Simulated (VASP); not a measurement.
# BiSb in VASP: single point with HSE06

Aim: the single point of BiSb with HSE06.

All numbers are computed with VASP 6.6.1; they aren't measurements. Logs are shortened: lines on timing, memory, paths and dates and some standing lists are left out, and cuts for length are marked.

## 1. The cell of the first run

The cell holds a slab with vacuum, 2 atoms: a = 4.243 Å, b = 4.243 Å, c = 26.866 Å, α = 90.00°, β = 90.00°, γ = 60.00°.

## 2. Single point, HSE06

Input file POSCAR:

```
BiSb
1.0
    4.2434945339      0.0000000027      0.0000000000
    2.1217472646      3.6749740685      0.0000000000
    0.0000000000      0.0000000000     26.8661285731
Bi Sb
1 1
Direct
    0.0000000000      0.0000000000      0.2924935331
    0.6666666667      0.6666666667      0.3548726485
```

Input file INCAR.step1:

```
PREC = Accurate
ENCUT = 520
EDIFF = 1E-5
ISMEAR = 0
SIGMA = 0.01
LREAL = F
LASPH = T
NELM = 80
ALGO = Normal
ISIF = 2
LWAVE = T
LCHARG = F
LDIPOL = T
IDIPOL = 3
DIPOL = 0.5 0.5 0.324
NBANDS = 17
GGA = PE
LUSENCCL = F
```

Input file INCAR.step2:

```
PREC = Accurate
ENCUT = 520
EDIFF = 1E-6
ISMEAR = 0
SIGMA = 0.01
LREAL = F
LASPH = T
NELM = 80
ALGO = Normal
ISIF = 2
LWAVE = F
LCHARG = F
LDIPOL = T
IDIPOL = 3
DIPOL = 0.5 0.5 0.324
GGA = PE
LHFCALC = T
HFSCREEN = 0.2079
PRECFOCK = Normal
NBANDS = 17
ISTART = 1
LUSENCCL = F
```

Input file KPOINTS:

```
Automatic mesh
0
Gamma
  4 4 1
```

Potentials or basis: VASP PAW PBE potentials, release 64 (Bi_d, Sb).

On the command line:

```bash
$ cat potpaw_PBE.64/Bi_d/POTCAR potpaw_PBE.64/Sb/POTCAR > POTCAR
$ cp INCAR.step1 INCAR
$ mpirun -np 1 vasp_std > vasp.out
$ cp INCAR.step2 INCAR
$ mpirun -np 1 vasp_std > vasp.out
```

OUTCAR:

```text
PREC = Accurate
   ENCUT = 520
   EDIFF = 1E-6
   ISMEAR = 0
   LREAL = F
   LASPH = T
   NELM = 80
   ISIF = 2
   GGA = PE
   LHFCALC = T
   HFSCREEN = 0.2079
   PRECFOCK = Normal
   ISTART = 1

 ion  position               nearest neighbor table
   1  0.000  0.000  0.292-   2 2.97   2 2.97   2 2.97
   2  0.667  0.667  0.355-   1 2.97   1 2.97   1 2.97

  LATTYP: Found a hexagonal cell.
 ALAT       =     4.2434945339
 C/A-ratio  =     6.3311330694

  Lattice vectors:

 A1 = (  -2.1217472646,  -3.6749740685,   0.0000000000)
 A2 = (   4.2434945339,   0.0000000027,   0.0000000000)
 A3 = (   0.0000000000,   0.0000000000,  26.8661285731)

Analysis of symmetry for initial positions (statically):
=====================================================================
 Subroutine PRICEL returns:
 Original cell was already a primitive cell.

 Routine SETGRP: Setting up the symmetry group for a
 hexagonal supercell.

 Subroutine GETGRP returns: Found  6 space group operations
 (whereof  6 operations were pure point group operations)
 out of a pool of 24 trial point group operations.

The static configuration has the point symmetry C_3v.

Analysis of symmetry for dynamics (positions and initial velocities):
=====================================================================
 Subroutine PRICEL returns:
 Original cell was already a primitive cell.

 Routine SETGRP: Setting up the symmetry group for a
 hexagonal supercell.

 Subroutine GETGRP returns: Found  6 space group operations
 (whereof  6 operations were pure point group operations)
 out of a pool of 24 trial point group operations.

The dynamic configuration has the point symmetry C_3v.

 Subroutine INISYM returns: Found  6 space group operations
 (whereof  6 operations are pure point group operations),
 and found     1 'primitive' translations

----------------------------------------------------------------------------------------

                                     Primitive cell

  volume of cell :     418.9701

  direct lattice vectors                    reciprocal lattice vectors
     4.243494534  0.000000003  0.000000000     0.235654834 -0.136055382  0.000000000
     2.121747265  3.674974069  0.000000000    -0.000000000  0.272110764  0.000000000
     0.000000000  0.000000000 26.866128573     0.000000000  0.000000000  0.037221589

  length of vectors
     4.243494534  4.243494534 26.866128573     0.272110764  0.272110764  0.037221589
[... 72 lines left out ...]
   NUPDOWN=      -1.0000    fix difference up-down
   EMIN   =  10.00;   EMAX   =-10.00  energy-range for DOS
   EFERMI =   0.00;   METHOD = LEGACY
   ISMEAR =     0;   SIGMA  =   0.01  broadening in eV -4-tet -1-fermi 0-gaus
   EFERMI_NEDOS =   21; number of points for ismear=-14 and -15
   IALGO  =     38    algorithm
   IMIX   =      1    mixing-type and parameters
     AMIX     =   0.40;   BMIX     =  1.00
     AMIX_MAG =   1.60;   BMIX_MAG =  1.00
  volume/ion in A,a.u.               =     209.49      1413.67
  Fermi-wavevector in a.u.,A,eV,Ry     =   0.593869  1.122249  4.798504  0.352680
  Thomas-Fermi vector in A             =   1.643233
   LORBIT       =      0    0 simple, 1 ext, 2 COOP (PROOUT), +10 PAW based schemes
   GGA     = PE    functional components
   LHFCALC =     T    Hartree Fock is set to
   PRECFOCK=normal    Normal, Fast or Accurate (Low or Medium for compatibility)
   ENCUT4O =  -1.0   cutoff for four orbital integrals eV
   NKREDX  =     1    reduce k-point grid by
   NKREDY  =     1    reduce k-point grid by
   NKREDZ  =     1    reduce k-point grid by
   AEXX    =    0.2500 exact exchange contribution
   HFSCREEN=    0.2079 screening length (either q_TF or 0.3 A-1)
   HFSCREENC=   0.2079 screening length for correlation (either q_TF or 0.3 A-1)
   ENCUTFOCK=  -1.0 apply spherical cutoff to Coloumb kernel
   IVDW    =     0    specifies the selected vdW correction
   LEPSILON=     F    determine dielectric tensor
   LRPA    =     F    only Hartree local field effects (RPA)
 non-spin polarized calculation
 Gauss-broadening in eV      SIGMA  =   0.01
  energy-cutoff  :      520.00
  volume of cell :      418.97
 maximum number of plane-waves:     11302
 NGX is ok and might be reduce to    32
  NGX = 24; NGY = 24; NGZ =160

 number of electron      19.9999998 magnetization

 dipolmoment           0.000000      0.000000      0.057612 electrons x Angstroem

 Free energy of the ion-electron system (eV)
  ---------------------------------------------------
  ext. energy  EPLUGINS =         0.00000000
  ---------------------------------------------------
  free energy    TOTEN  =        -9.33440928 eV

  energy without entropy =       -9.33440928  energy(sigma->0) =       -9.33440928

 E-fermi :  -3.0574     XC(G=0):  -1.7732

 val. band max:       -3.1652692338   @ k =   0.0000   0.0000   0.0000
 cond. band min:      -1.6451667022   @ k =   0.0000   0.0000   0.0000
 fundamental gap:      1.5201025316
 Fermi energy:        -3.0573880515

 k-point     1 :       0.0000    0.0000    0.0000
  band No.  band energies     occupation
      1     -27.3793      2.00000
      2     -27.3793      2.00000
      3     -27.3394      2.00000
      4     -27.3394      2.00000
      5     -27.3326      2.00000
      6     -16.1237      2.00000
[... 57 lines left out ...]
      4     -27.3414      2.00000
      5     -27.3200      2.00000
      6     -14.5147      2.00000
[... 9 lines left out ...]
     16       3.5765      0.00000
     17       4.0075      0.00000

------------------------ aborting loop because EDIFF is reached ----------------------------------------

 vacuum level on the upper side and lower side of the slab       (xc-potential included)         0.328        -0.494

  FORCE on cell =-STRESS in cart. coord.  units (eV):
  Direction    XX          YY          ZZ          XY          YZ          ZX
  --------------------------------------------------------------------------------------
  -------------------------------------------------------------------------------------
  Total       -0.4284247     -0.4284247     -0.7785378      0.0000000      0.0000000     -0.0000000
  in kB       -1.6383325     -1.6383325     -2.9771948      0.0000000      0.0000000     -0.0000000
  external PRESSURE =      -2.0846199 kB  Pullay stress =       0.0000000 kB

 VOLUME and BASIS-vectors are now :
 -----------------------------------------------------------------------------
  energy-cutoff  :      520.00
  volume of cell :      418.97
      direct lattice vectors                 reciprocal lattice vectors
     4.243494534  0.000000003  0.000000000     0.235654834 -0.136055382  0.000000000
     2.121747265  3.674974069  0.000000000    -0.000000000  0.272110764  0.000000000
     0.000000000  0.000000000 26.866128573     0.000000000  0.000000000  0.037221589

 POSITION                                       TOTAL-FORCE (eV/Angst)
 -----------------------------------------------------------------------------------
      0.00000      0.00000      7.85817        -0.000000     -0.000000      0.453708
      4.24349      2.44998      9.53405         0.000000      0.000000     -0.453708
 -----------------------------------------------------------------------------------
    total drift:                               -0.000000     -0.000000      0.000212

  FREE ENERGIE OF THE ION-ELECTRON SYSTEM (eV)
  ---------------------------------------------------
  free  energy   TOTEN  =        -9.3344092793 eV

  energy  without entropy=       -9.3344092793  energy(sigma->0) =       -9.33440928

 vacuum level on the upper side and lower side of the slab         2.023         1.187
```

OSZICAR.step1:

```text
N       E                     dE             d eps       ncg     rms          rms(c)
DAV:   1     0.122820586211E+03    0.12282E+03   -0.78056E+03   168   0.792E+02
DAV:   2     0.149707134742E+01   -0.12132E+03   -0.11897E+03   172   0.215E+02
DAV:   3    -0.750548946976E+01   -0.90026E+01   -0.89889E+01   162   0.661E+01
[... 11 lines left out ...]
DAV:  15    -0.767437322203E+01   -0.84715E-04   -0.41154E-06   122   0.120E-02    0.166E-03
DAV:  16    -0.767440788692E+01   -0.34665E-04   -0.24831E-06   140   0.834E-03    0.110E-03
DAV:  17    -0.767443947885E+01   -0.31592E-04   -0.16075E-06   131   0.481E-03    0.776E-04
DAV:  18    -0.767445214346E+01   -0.12665E-04   -0.51225E-07   124   0.222E-03    0.379E-04
DAV:  19    -0.767445809584E+01   -0.59524E-05   -0.19828E-07   124   0.180E-03
   1 F= -.76744581E+01 E0= -.76744581E+01  d E =-.522099E-42
```

Wall time 6.2 min (1 × NVIDIA H100 80GB with 1 thread of AMD EPYC 7R13 (Zen 3), shared host); peak memory 1.5 GiB.

What came out:

* Free energy: -9.3344 eV
* Largest force: 0.454 eV/Å
* Band gap on the k mesh: 1.52 eV

Forces in eV/Å, atoms in the order of the input:
```
Bi   0.000  0.000  0.454
Sb   0.000  0.000 -0.454
```

Levels at points of the mesh, in eV from the valence-band top:
```
           k point  band 8  band 9  band 10  band 11  band 12  band 13
(0.00, 0.00, 0.00)   -0.60    0.00     0.00     1.52     3.31     3.31
(0.50, 0.00, 0.00)   -3.21   -1.60    -1.59     2.06     2.94     4.09
```

Caveat: the k points lie up to 0.43 Å⁻¹ apart; the PAW data sets were made with another functional, which shifts forces and pressure a little; spin-orbit coupling is left out, which moves the levels of the heavy elements.
